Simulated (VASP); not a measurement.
# YRh (Pm-3m) in VASP: notebook

Runs on YRh. Level: PBEsol. Tasks: single point.

All numbers are computed with VASP 6.6.1; they aren't measurements. Logs are shortened: lines on timing, memory, paths and dates and some standing lists are left out, and cuts for length are marked.

## 1. The cell of the first run

It takes space group Pm-3m (No. 221, cubic). The conventional cell has a = 3.273 Å, b = 3.273 Å, c = 3.273 Å, α = 90.00°, β = 90.00°, γ = 90.00°. Within 3.7 Å of Y (site symmetry m-3m) lie 8 Rh at 2.83 Å and 6 Y at 3.27 Å. Within 3.7 Å of Rh (site symmetry m-3m) lie 8 Y at 2.83 Å and 6 Rh at 3.27 Å.

## 2. Single point, PBEsol

INCAR

```
SYSTEM = YRh
PREC = Accurate
ENCUT = 520
EDIFF = 1E-6
ISMEAR = -1
SIGMA = 0.08
LREAL = .FALSE.
LASPH = .TRUE.
NELM = 60
ALGO = Normal
ISIF = 2
LWAVE = .FALSE.
LCHARG = .TRUE.
GGA = PS
LELF = .TRUE.
LVHAR = .TRUE.
NBANDS = 20
```

KPOINTS

```
Automatic mesh
0
G
  14 14 14
  0 0 0
```

POSCAR

```
YRh
1.0
    3.2728257296      0.0000000000      0.0000000000
    0.0000000000      3.2728257296      0.0000000000
    0.0000000000      0.0000000000      3.2728257296
Y Rh
1 1
Direct
    0.5000000000      0.5000000000      0.5000000000
    0.0000000000      0.0000000000      0.0000000000
```

Potentials or basis: VASP PAW PBE potentials, release 64 (Y_sv, Rh_pv).

Started as:

```sh
$ cat potpaw_PBE.64/Y_sv/POTCAR potpaw_PBE.64/Rh_pv/POTCAR > POTCAR
$ mpirun -np 1 vasp_std > vasp.out
```

OUTCAR:

```text
SYSTEM = YRh
   PREC = Accurate
   ENCUT = 520
   EDIFF = 1E-6
   ISMEAR = -1
   LREAL = .FALSE.
   LASPH = .TRUE.
   NELM = 60
   ISIF = 2
   GGA = PS

 ion  position               nearest neighbor table
   1  0.500  0.500  0.500-   2 2.83   2 2.83   2 2.83   2 2.83   2 2.83   2 2.83   2 2.83   2 2.83

   2  0.000  0.000  0.000-   1 2.83   1 2.83   1 2.83   1 2.83   1 2.83   1 2.83   1 2.83   1 2.83

  LATTYP: Found a simple cubic cell.
 ALAT       =     3.2728257296

  Lattice vectors:

 A1 = (   3.2728257296,   0.0000000000,   0.0000000000)
 A2 = (   0.0000000000,   3.2728257296,   0.0000000000)
 A3 = (   0.0000000000,   0.0000000000,   3.2728257296)

Analysis of symmetry for initial positions (statically):
=====================================================================
 Subroutine PRICEL returns:
 Original cell was already a primitive cell.

 Routine SETGRP: Setting up the symmetry group for a
 simple cubic supercell.

 Subroutine GETGRP returns: Found 48 space group operations
 (whereof 48 operations were pure point group operations)
 out of a pool of 48 trial point group operations.

The static configuration has the point symmetry O_h .

Analysis of symmetry for dynamics (positions and initial velocities):
=====================================================================
 Subroutine PRICEL returns:
 Original cell was already a primitive cell.

 Routine SETGRP: Setting up the symmetry group for a
 simple cubic supercell.

 Subroutine GETGRP returns: Found 48 space group operations
 (whereof 48 operations were pure point group operations)
 out of a pool of 48 trial point group operations.

The dynamic configuration has the point symmetry O_h .

 Subroutine INISYM returns: Found 48 space group operations
 (whereof 48 operations are pure point group operations),
 and found     1 'primitive' translations

----------------------------------------------------------------------------------------

                                     Primitive cell

  volume of cell :      35.0565

  direct lattice vectors                    reciprocal lattice vectors
     3.272825730  0.000000000  0.000000000     0.305546363  0.000000000  0.000000000
[... 78 lines left out ...]
   ISTART =      0    job   : 0-new  1-cont  2-samecut
   ICHARG =      2    charge: 1-file 2-atom 10-const
   ISPIN  =      1    spin polarized calculation?
   LNONCOLLINEAR =      F non collinear calculations
   LSORBIT =      F    spin-orbit coupling
   LASPH  =      T    aspherical Exc in radial PAW
   ENCUT  =  520.0 eV  38.22 Ry    6.18 a.u.   6.09  6.09  6.09*2*pi/ulx,y,z
   NELM   =     60;   NELMIN=  2; NELMDL= -5     # of ELM steps
   EDIFF  = 0.1E-05   stopping-criterion for ELM
   LREAL  =      F    real-space projection
   EDIFFG = 0.1E-04   stopping-criterion for IOM
   NSW    =      0    number of steps for IOM
   IBRION =     -1    ionic relax: 0-MD 1-quasi-New 2-CG
   NFREE  =      0    steps in history (QN), initial steepest desc. (CG)
   ISIF   =      2    stress and relaxation
   ISYM   =      2    0-nonsym 1-usesym 2-fastsym
   POTIM  = 0.5000    time-step for ionic-motion
   TEBEG  =    0.0;   TEEND  =   0.0 temperature during run
   PSTRESS=    0.0 pullay stress
   NELECT =      26.0000    total number of electrons
   NUPDOWN=      -1.0000    fix difference up-down
   EMIN   =  10.00;   EMAX   =-10.00  energy-range for DOS
   EFERMI =   0.00;   METHOD = LEGACY
   ISMEAR =    -1;   SIGMA  =   0.08  broadening in eV -4-tet -1-fermi 0-gaus
   EFERMI_NEDOS =   21; number of points for ismear=-14 and -15
   IALGO  =     38    algorithm
   IMIX   =      4    mixing-type and parameters
     AMIX     =   0.40;   BMIX     =  1.00
     AMIX_MAG =   1.60;   BMIX_MAG =  1.00
  volume/ion in A,a.u.               =      17.53       118.29
  Fermi-wavevector in a.u.,A,eV,Ry     =   1.481869  2.800326 29.877508  2.195935
  Thomas-Fermi vector in A             =   2.595725
   LORBIT       =      0    0 simple, 1 ext, 2 COOP (PROOUT), +10 PAW based schemes
   GGA     = PS    functional components
   LHFCALC =     F    Hartree Fock is set to
   AEXX    =    0.0000 exact exchange contribution
   IVDW    =     0    specifies the selected vdW correction
   LEPSILON=     F    determine dielectric tensor
   LRPA    =     F    only Hartree local field effects (RPA)
 non-spin polarized calculation
  energy-cutoff  :      520.00
  volume of cell :       35.06
 maximum number of plane-waves:       968
   NGX = 13   NGY = 13   NGZ = 13

 number of electron      26.0000010 magnetization

 Free energy of the ion-electron system (eV)
  ---------------------------------------------------
  ext. energy  EPLUGINS =         0.00000000
  ---------------------------------------------------
  free energy    TOTEN  =       -16.42698964 eV

  energy without entropy =      -16.40568563  energy(sigma->0) =      -16.41633763

 E-fermi :   7.8608     XC(G=0): -12.4852

 val. band max:        7.8485632377   @ k =   0.5000   0.3571   0.2143
 cond. band min:       7.8999928693   @ k =   0.5000   0.4286   0.2143
 fundamental gap:      0.0514296316
 Fermi energy:         7.8607897385

 k-point     1 :       0.0000    0.0000    0.0000
  band No.  band energies     occupation
      1     -38.3011      2.00000
      2     -38.3011      2.00000
      3     -38.3011      2.00000
      4     -33.9971      2.00000
      5     -13.7717      2.00000
      6     -13.7717      2.00000
[... 541 lines left out ...]
     19      15.4042      0.00000
     20      19.6931      0.00000

 [... further k-points ...]

------------------------ aborting loop because EDIFF is reached ----------------------------------------

  FORCE on cell =-STRESS in cart. coord.  units (eV):
  Direction    XX          YY          ZZ          XY          YZ          ZX
  --------------------------------------------------------------------------------------
  -------------------------------------------------------------------------------------
  Total        3.2297364      3.2297364      3.2297364      0.0000000      0.0000000      0.0000000
  in kB      147.6077021    147.6077021    147.6077021      0.0000000      0.0000000      0.0000000
  external PRESSURE =     147.6077021 kB  Pullay stress =       0.0000000 kB

 VOLUME and BASIS-vectors are now :
 -----------------------------------------------------------------------------
  energy-cutoff  :      520.00
  volume of cell :       35.06
      direct lattice vectors                 reciprocal lattice vectors
     3.272825730  0.000000000  0.000000000     0.305546363  0.000000000  0.000000000
     0.000000000  3.272825730  0.000000000     0.000000000  0.305546363  0.000000000
     0.000000000  0.000000000  3.272825730     0.000000000  0.000000000  0.305546363

 POSITION                                       TOTAL-FORCE (eV/Angst)
 -----------------------------------------------------------------------------------
      1.63641      1.63641      1.63641         0.000000      0.000000      0.000000
      0.00000      0.00000      0.00000         0.000000      0.000000      0.000000
 -----------------------------------------------------------------------------------
    total drift:                                0.000000      0.000000     -0.000000

  FREE ENERGIE OF THE ION-ELECTRON SYSTEM (eV)
  ---------------------------------------------------
  free  energy   TOTEN  =       -16.4269896425 eV

  energy  without entropy=      -16.4056856271  energy(sigma->0) =      -16.41633763
```

stdout:

```text
POSCAR found type information on POSCAR Y Rh
 POSCAR found :  2 types and       2 ions
 scaLAPACK will be used
 -----------------------------------------------------------------------------
|                                                                             |
|                                                                             |
|     You enforced a specific xc type in the INCAR file but a different       |
|     I HOPE YOU KNOW WHAT YOU ARE DOING!                                     |
|                                                                             |
 -----------------------------------------------------------------------------

 LDA part: xc-table for (Slater+PW92), standard interpolation
 POSCAR, INCAR and KPOINTS ok, starting setup
 FFT: planning ... GRIDC
 FFT: planning ... GRID_SOFT
 FFT: planning ... GRID
 WAVECAR not read
 entering main loop
```

Wall time 45 s (1 thread of Intel Xeon Platinum 8259CL at 2.50GHz (Skylake/Cascade Lake), shared host); peak memory 0.22 GiB.

What came out:

- Free energy: -16.4270 eV
- Pressure: 14.8 GPa
- Band gap on the k mesh: zero (band 13 reaches 8.13 eV, above the bottom of band 14 at 7.12 eV)

Levels at points of the mesh, in eV from the Fermi level:
```
           k point  band 11  band 12  band 13  band 14  band 15  band 16
(0.00, 0.00, 0.00)    -1.99    -1.99    -1.99     2.36     2.36     6.60
(0.50, 0.00, 0.00)    -2.10    -2.10    -1.58     0.06     0.67     2.37
(0.50, 0.50, 0.00)    -3.15    -0.79     0.27     2.21     2.21     3.16
(0.50, 0.50, 0.50)    -1.37    -1.37    -1.37    -0.74    -0.74     5.60
```

Caveat: the PAW data sets were made with another functional, which shifts forces and pressure a little.

[end of part 1 of 2]
